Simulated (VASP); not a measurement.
Wanted: the native input for a VASP 6.6.1 run.

| Item | Value |
| --- | --- |
| Task | Born charges and dielectric tensor |
| Functional | LDA |
| Potentials or basis | VASP PAW LDA potentials, release 64 (B, O) |
| Cutoff | 600 eV |
| k mesh | 8 × 8 × 6 |
| Occupations | gaussian, width 0.02 eV |
| Spin | no spin polarisation |
| Further INCAR settings | ALGO = Normal; EDIFF = 1e-08; IBRION = 8; NSW = 1 |

The structure of B2O3 lies in POSCAR:

```
B2O3
1.0
    3.8874900000     -2.2890300000      0.0000000000
    3.8874900000      2.2890300000      0.0000000000
    0.0000000000      0.0000000000      4.0992200000
B O
4 6
Direct
    0.0054400000      0.3249500000      0.5676100000
    0.9945600000      0.6750500000      0.0676100000
    0.3249500000      0.0054400000      0.0676100000
    0.6750500000      0.9945600000      0.5676100000
    0.7539600000      0.2460400000      0.4994200000
    0.2460400000      0.7539600000      0.9994200000
    0.9212700000      0.6606900000      0.4189800000
    0.0787300000      0.3393100000      0.9189800000
    0.6606900000      0.9212700000      0.9189800000
    0.3393100000      0.0787300000      0.4189800000
```

The cell is a database's computed one.

One way to write it, as run:

INCAR

```
PREC     = Accurate       # precision mode
ENCUT    = 600            # plane-wave cutoff, eV
EDIFF    = 1E-8           # SCF threshold, eV
ISMEAR   = 0              # smearing method
SIGMA    = 0.02           # smearing width, eV
LREAL    = F              # projectors in reciprocal space
LASPH    = T              # aspherical terms in the spheres
NELM     = 80             # most SCF steps
ALGO     = Normal         # electronic algorithm
ISIF     = 2              # what is computed and relaxed
LWAVE    = F              # write WAVECAR
LCHARG   = F              # write CHGCAR
GGA      = CA             # functional
LEPSILON = T              # dielectric tensor by DFPT
IBRION   = 8              # ionic algorithm
NSW      = 1              # ionic steps
```

KPOINTS

```
regular mesh
0
Gamma
  8 8 6
```

Potentials or basis: VASP PAW LDA potentials, release 64 (B, O).

The run is started by

```console
$ cat potpaw_LDA.64/B/POTCAR potpaw_LDA.64/O/POTCAR > POTCAR
$ mpirun -np 1 vasp_std > vasp.out
```

Results of the run:

The band gap on the k mesh is 8.55 eV, indirect (least direct gap 8.86 eV). The electronic dielectric tensor (diagonal) is 3.11, 2.96, 3.00, the born charges (mean of the diagonal) is B +2.56; O -1.72, -1.71 e and the highest phonon frequency at Γ, LO-TO splitting left out is 1268 cm⁻¹.

It took 55 min on 1 thread of Intel(R) Xeon(R) 6975P-C (Granite Rapids) (shared host), peak memory 1.1 GiB.
